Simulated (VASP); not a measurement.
# ZrIr2 (Fd-3m) in VASP: single point with r2SCAN

Aim: the single point of ZrIr2 with r2SCAN.

All numbers are computed with VASP 6.6.1; they aren't measurements. Logs are shortened: lines on timing, memory, paths and dates and some standing lists are left out, and cuts for length are marked.

### 1 The cell of the first run

Symmetry: Fd-3m, No. 227, cubic system. Conventional cell: a = 7.359 Å, b = 7.359 Å, c = 7.359 Å, α = 90.00°, β = 90.00°, γ = 90.00°. Zr (site symmetry -43m) has 12 Ir at 3.05 Å and 4 Zr at 3.19 Å within 4.0 Å. Ir (site symmetry -3m) has 6 Ir at 2.60 Å and 6 Zr at 3.05 Å within 3.4 Å.

### 2 Single point, r2SCAN

Contents of POSCAR:

```
ZrIr2
1.0
    0.0000000000      3.6795000000      3.6795000000
    3.6795000000      0.0000000000      3.6795000000
    3.6795000000      3.6795000000      0.0000000000
Zr Ir
2 4
Direct
    0.0000000000      0.0000000000      0.0000000000
    0.2500000000      0.2500000000      0.2500000000
    0.6250000000      0.6250000000      0.6250000000
    0.1250000000      0.6250000000      0.6250000000
    0.6250000000      0.6250000000      0.1250000000
    0.6250000000      0.1250000000      0.6250000000
```

Contents of INCAR.step1:

```
ALGO = Normal
EDIFF = 1E-4
ENCUT = 520
GGA = PE
ISMEAR = -1
LASPH = True
LCHARG = False
LREAL = False
LWAVE = True
NBANDS = 39
NELM = 60
PREC = Accurate
SIGMA = 0.1
```

Contents of INCAR.step2:

```
ALGO = Normal
EDIFF = 1E-6
ENCUT = 520
ISIF = 2
ISMEAR = -1
ISTART = 1
LASPH = True
LCHARG = False
LMIXTAU = True
LREAL = False
LWAVE = False
METAGGA = R2SCAN
NBANDS = 39
NELM = 60
PREC = Accurate
SIGMA = 0.1
```

Contents of KPOINTS:

```
k-points
0
Gamma
  3 3 3
```

Potentials or basis: VASP PAW PBE potentials, release 64 (Zr_sv, Ir).

Command:

```sh
$ cat potpaw_PBE.64/Zr_sv/POTCAR potpaw_PBE.64/Ir/POTCAR > POTCAR
$ cp INCAR.step1 INCAR
$ mpirun -np 1 vasp_std > vasp.out
$ cp INCAR.step2 INCAR
$ mpirun -np 1 vasp_std > vasp.out
```

OUTCAR:

```text
EDIFF = 1E-6
   ENCUT = 520
   ISIF = 2
   ISMEAR = -1
   ISTART = 1
   LASPH = True
   LREAL = False
   METAGGA = R2SCAN
   NELM = 60
   PREC = Accurate

 ion  position               nearest neighbor table
   1  0.000  0.000  0.000-   3 3.05   3 3.05   3 3.05   4 3.05   5 3.05   6 3.05   6 3.05   5 3.05
                             4 3.05   5 3.05   6 3.05   4 3.05   2 3.19   2 3.19   2 3.19   2 3.19
   2  0.250  0.250  0.250-   4 3.05   5 3.05   6 3.05   3 3.05   3 3.05   3 3.05   5 3.05   4 3.05
                             5 3.05   6 3.05   4 3.05   6 3.05   1 3.19   1 3.19   1 3.19   1 3.19
   3  0.625  0.625  0.625-   4 2.60   5 2.60   6 2.60   5 2.60   6 2.60   4 2.60   1 3.05   2 3.05
                             1 3.05   2 3.05   1 3.05   2 3.05
   4  0.125  0.625  0.625-   3 2.60   5 2.60   6 2.60   3 2.60   5 2.60   6 2.60   1 3.05   2 3.05
                             2 3.05   1 3.05   2 3.05   1 3.05
   5  0.625  0.625  0.125-   3 2.60   3 2.60   4 2.60   6 2.60   6 2.60   4 2.60   1 3.05   2 3.05
                             1 3.05   2 3.05   1 3.05   2 3.05
   6  0.625  0.125  0.625-   3 2.60   5 2.60   3 2.60   4 2.60   5 2.60   4 2.60   1 3.05   2 3.05
                             1 3.05   2 3.05   2 3.05   1 3.05

  LATTYP: Found a face centered cubic cell.
 ALAT       =     7.3590000000

  Lattice vectors:

 A1 = (   0.0000000000,   3.6795000000,   3.6795000000)
 A2 = (   3.6795000000,   0.0000000000,   3.6795000000)
 A3 = (   3.6795000000,   3.6795000000,   0.0000000000)

Analysis of symmetry for initial positions (statically):
=====================================================================
 Subroutine PRICEL returns:
 Original cell was already a primitive cell.

 Routine SETGRP: Setting up the symmetry group for a
 face centered cubic supercell.

 Subroutine GETGRP returns: Found 48 space group operations
 (whereof 24 operations were pure point group operations)
 out of a pool of 48 trial point group operations.

The static configuration has the point symmetry T_d .
 The point group associated with its full space group is O_h .

Analysis of symmetry for dynamics (positions and initial velocities):
=====================================================================
 Subroutine PRICEL returns:
 Original cell was already a primitive cell.

 Routine SETGRP: Setting up the symmetry group for a
 face centered cubic supercell.

 Subroutine GETGRP returns: Found 48 space group operations
 (whereof 24 operations were pure point group operations)
 out of a pool of 48 trial point group operations.

The dynamic configuration has the point symmetry T_d .
 The point group associated with its full space group is O_h .

 Subroutine INISYM returns: Found 48 space group operations
 (whereof 24 operations are pure point group operations),
 and found     1 'primitive' translations

----------------------------------------------------------------------------------------

                                     Primitive cell

  volume of cell :      99.6314

  direct lattice vectors                    reciprocal lattice vectors
     0.000000000  3.679500000  3.679500000    -0.135888028  0.135888028  0.135888028
     3.679500000  0.000000000  3.679500000     0.135888028 -0.135888028  0.135888028
     3.679500000  3.679500000  0.000000000     0.135888028  0.135888028 -0.135888028

  length of vectors
     5.203598803  5.203598803  5.203598803     0.235364969  0.235364969  0.235364969

  position of ions in fractional coordinates (direct lattice)
     0.000000000  0.000000000  0.000000000
     0.250000000  0.250000000  0.250000000
     0.625000000  0.625000000  0.625000000
     0.125000000  0.625000000  0.625000000
     0.625000000  0.625000000  0.125000000
     0.625000000  0.125000000  0.625000000

  ion indices of the primitive-cell ions
   primitive index   ion index
                 1           1
                 2           2
                 3           3
                 4           4
                 5           5
                 6           6

----------------------------------------------------------------------------------------

 KPOINTS: k-points

Automatic generation of k-mesh.
 Grid dimensions read from file:
 generate k-points for:    3    3    3

 Generating k-lattice:

  Cartesian coordinates                     Fractional coordinates (reciprocal lattice)
    -0.045296009  0.045296009  0.045296009     0.333333333  0.000000000  0.000000000
     0.045296009 -0.045296009  0.045296009     0.000000000  0.333333333  0.000000000
     0.045296009  0.045296009 -0.045296009     0.000000000  0.000000000  0.333333333

  Length of vectors
     0.078454990  0.078454990  0.078454990

  Shift w.r.t. Gamma in fractional coordinates (k-lattice)
     0.000000000  0.000000000  0.000000000

 Subroutine IBZKPT returns following result:
 ===========================================

 Found      4 irreducible k-points:

 Following reciprocal coordinates:
            Coordinates               Weight
  0.000000  0.000000  0.000000      1.000000
  0.333333  0.000000  0.000000      8.000000
  0.333333  0.333333  0.000000      6.000000
 -0.333333  0.333333  0.000000     12.000000
   k-points           NKPTS =      4   k-points in BZ     NKDIM =      4   number of bands    NBANDS=     39
   number of dos      NEDOS =    301   number of ions     NIONS =      6
   total plane-waves  NPLWV =  64000
   dimension x,y,z NGX =    40 NGY =   40 NGZ =   40
   dimension x,y,z NGXF=    80 NGYF=   80 NGZF=   80
   ions per type =               2   4
   NGX,Y,Z   is equivalent  to a cutoff of  12.78, 12.78, 12.78 a.u.
   NGXF,Y,Z  is equivalent  to a cutoff of  25.56, 25.56, 25.56 a.u.
 SYSTEM =  unknown system
   PREC   = accura    normal or accurate (medium, high low for compatibility)
   ISTART =      1    job   : 0-new  1-cont  2-samecut
   ICHARG =      0    charge: 1-file 2-atom 10-const
   ISPIN  =      1    spin polarized calculation?
   LNONCOLLINEAR =      F non collinear calculations
   LSORBIT =      F    spin-orbit coupling
   LASPH  =      T    aspherical Exc in radial PAW
   ENCUT  =  520.0 eV  38.22 Ry    6.18 a.u.   9.68  9.68  9.68*2*pi/ulx,y,z
   NELM   =     60;   NELMIN=  2; NELMDL=  0     # of ELM steps
   EDIFF  = 0.1E-05   stopping-criterion for ELM
   LREAL  =      F    real-space projection
   EDIFFG = 0.1E-04   stopping-criterion for IOM
   NSW    =      0    number of steps for IOM
   IBRION =     -1    ionic relax: 0-MD 1-quasi-New 2-CG
   NFREE  =      0    steps in history (QN), initial steepest desc. (CG)
   ISIF   =      2    stress and relaxation
   ISYM   =      2    0-nonsym 1-usesym 2-fastsym
   POTIM  = 0.5000    time-step for ionic-motion
   TEBEG  =    0.0;   TEEND  =   0.0 temperature during run
   PSTRESS=    0.0 pullay stress
   NELECT =      60.0000    total number of electrons
   NUPDOWN=      -1.0000    fix difference up-down
   EMIN   =  10.00;   EMAX   =-10.00  energy-range for DOS
   EFERMI =   0.00;   METHOD = LEGACY
   ISMEAR =    -1;   SIGMA  =   0.10  broadening in eV -4-tet -1-fermi 0-gaus
   EFERMI_NEDOS =   21; number of points for ismear=-14 and -15
   IALGO  =     38    algorithm
   IMIX   =      4    mixing-type and parameters
     AMIX     =   0.40;   BMIX     =  1.00
     AMIX_MAG =   1.60;   BMIX_MAG =  1.00
  volume/ion in A,a.u.               =      16.61       112.06
  Fermi-wavevector in a.u.,A,eV,Ry     =   1.382483  2.612514 26.004258  1.911259
  Thomas-Fermi vector in A             =   2.507170
   LORBIT       =      0    0 simple, 1 ext, 2 COOP (PROOUT), +10 PAW based schemes
   METAGGA = R2SCAN    functional components
   LHFCALC =     F    Hartree Fock is set to
   AEXX    =    0.0000 exact exchange contribution
   IVDW    =     0    specifies the selected vdW correction
   LEPSILON=     F    determine dielectric tensor
   LRPA    =     F    only Hartree local field effects (RPA)
 non-spin polarized calculation
  energy-cutoff  :      520.00
  volume of cell :       99.63
 maximum number of plane-waves:      2733
 NGX is ok and might be reduce to    40
   NGX = 19   NGY = 19   NGZ = 19

 number of electron      60.0000002 magnetization

 Free energy of the ion-electron system (eV)
  ---------------------------------------------------
  ext. energy  EPLUGINS =         0.00000000
  ---------------------------------------------------
  free energy    TOTEN  =      -259.53887564 eV

  energy without entropy =     -259.38006397  energy(sigma->0) =     -259.45946980

 E-fermi :  10.0909     XC(G=0): -14.0313

 val. band max:       10.0568820122   @ k =   0.3333   0.0000   0.0000
 cond. band min:      10.2481467147   @ k =  -0.3333   0.3333   0.0000
 fundamental gap:      0.1912647025
 Fermi energy:        10.0908671221

 k-point     1 :       0.0000    0.0000    0.0000
  band No.  band energies     occupation
      1     -41.0704      2.00000
      2     -40.9674      2.00000
      3     -18.5010      2.00000
      4     -18.5010      2.00000
      5     -18.5010      2.00000
      6     -18.2135      2.00000
[... 31 lines left out ...]
     38      12.5480      0.00000
     39      14.2046      0.00000

 k-point     2 :       0.3333    0.0000    0.0000
  band No.  band energies     occupation
      1     -41.0524      2.00000
      2     -40.9850      2.00000
      3     -18.5179      2.00000
      4     -18.5179      2.00000
      5     -18.4981      2.00000
      6     -18.2259      2.00000
[... 31 lines left out ...]
     38      12.9616      0.00000
     39      13.9431      0.00000

 k-point     3 :       0.3333    0.3333    0.0000
  band No.  band energies     occupation
      1     -41.0441      2.00000
      2     -40.9932      2.00000
      3     -18.5430      2.00000
      4     -18.5430      2.00000
      5     -18.4241      2.00000
      6     -18.2978      2.00000
[... 31 lines left out ...]
     38      13.3463      0.00000
     39      13.4187      0.00000

 k-point     4 :      -0.3333    0.3333    0.0000
  band No.  band energies     occupation
      1     -41.0311      2.00000
      2     -41.0060      2.00000
      3     -18.5713      2.00000
      4     -18.5391      2.00000
      5     -18.4128      2.00000
      6     -18.3037      2.00000
[... 31 lines left out ...]
     38      12.9985      0.00000
     39      13.1563      0.00000

------------------------ aborting loop because EDIFF is reached ----------------------------------------

  FORCE on cell =-STRESS in cart. coord.  units (eV):
  Direction    XX          YY          ZZ          XY          YZ          ZX
  --------------------------------------------------------------------------------------
  -------------------------------------------------------------------------------------
  Total        2.7306872      2.7306872      2.7306872      0.0000000      0.0000000      0.0000000
  in kB       43.9122940     43.9122940     43.9122940      0.0000000      0.0000000      0.0000000
  external PRESSURE =      43.9122940 kB  Pullay stress =       0.0000000 kB

 VOLUME and BASIS-vectors are now :
 -----------------------------------------------------------------------------
  energy-cutoff  :      520.00
  volume of cell :       99.63
      direct lattice vectors                 reciprocal lattice vectors
     0.000000000  3.679500000  3.679500000    -0.135888028  0.135888028  0.135888028
     3.679500000  0.000000000  3.679500000     0.135888028 -0.135888028  0.135888028
     3.679500000  3.679500000  0.000000000     0.135888028  0.135888028 -0.135888028

 POSITION                                       TOTAL-FORCE (eV/Angst)
 -----------------------------------------------------------------------------------
      0.00000      0.00000      0.00000        -0.000000     -0.000000     -0.000000
      1.83975      1.83975      1.83975         0.000000      0.000000      0.000000
      4.59938      4.59938      4.59938        -0.000000      0.000000      0.000000
      4.59938      2.75963      2.75963        -0.000000      0.000000      0.000000
      2.75963      2.75963      4.59938        -0.000000      0.000000      0.000000
      2.75963      4.59938      2.75963        -0.000000      0.000000      0.000000
 -----------------------------------------------------------------------------------
    total drift:                                0.000000      0.000000      0.000000

  FREE ENERGIE OF THE ION-ELECTRON SYSTEM (eV)
  ---------------------------------------------------
  free  energy   TOTEN  =      -259.5388756363 eV

  energy  without entropy=     -259.3800639689  energy(sigma->0) =     -259.45946980
```

It took 96 s on 1 thread of Intel Xeon 6975P-C, shared host; peak memory 0.26 GiB.

Results:

```yaml
Free_energy: -259.5389 eV
Pressure: 4.4 GPa
Band_gap_on_the_k_mesh: zero (bands 30 and 31 overlap by 1.11 eV)
```

Levels at points of the mesh, in eV from the Fermi level:
```tsv
k point	band 28	band 29	band 30	band 31	band 32	band 33
(0.00, 0.00, 0.00)	-0.97	-0.96	-0.96	-0.96	1.07	1.75
```

Caveat: the k points lie up to 0.49 Å⁻¹ apart, too coarse for converged energies and pressures of a metal; the PAW data sets were made with another functional, which shifts forces and pressure a little; spin-orbit coupling is left out, which moves the levels of the heavy elements.
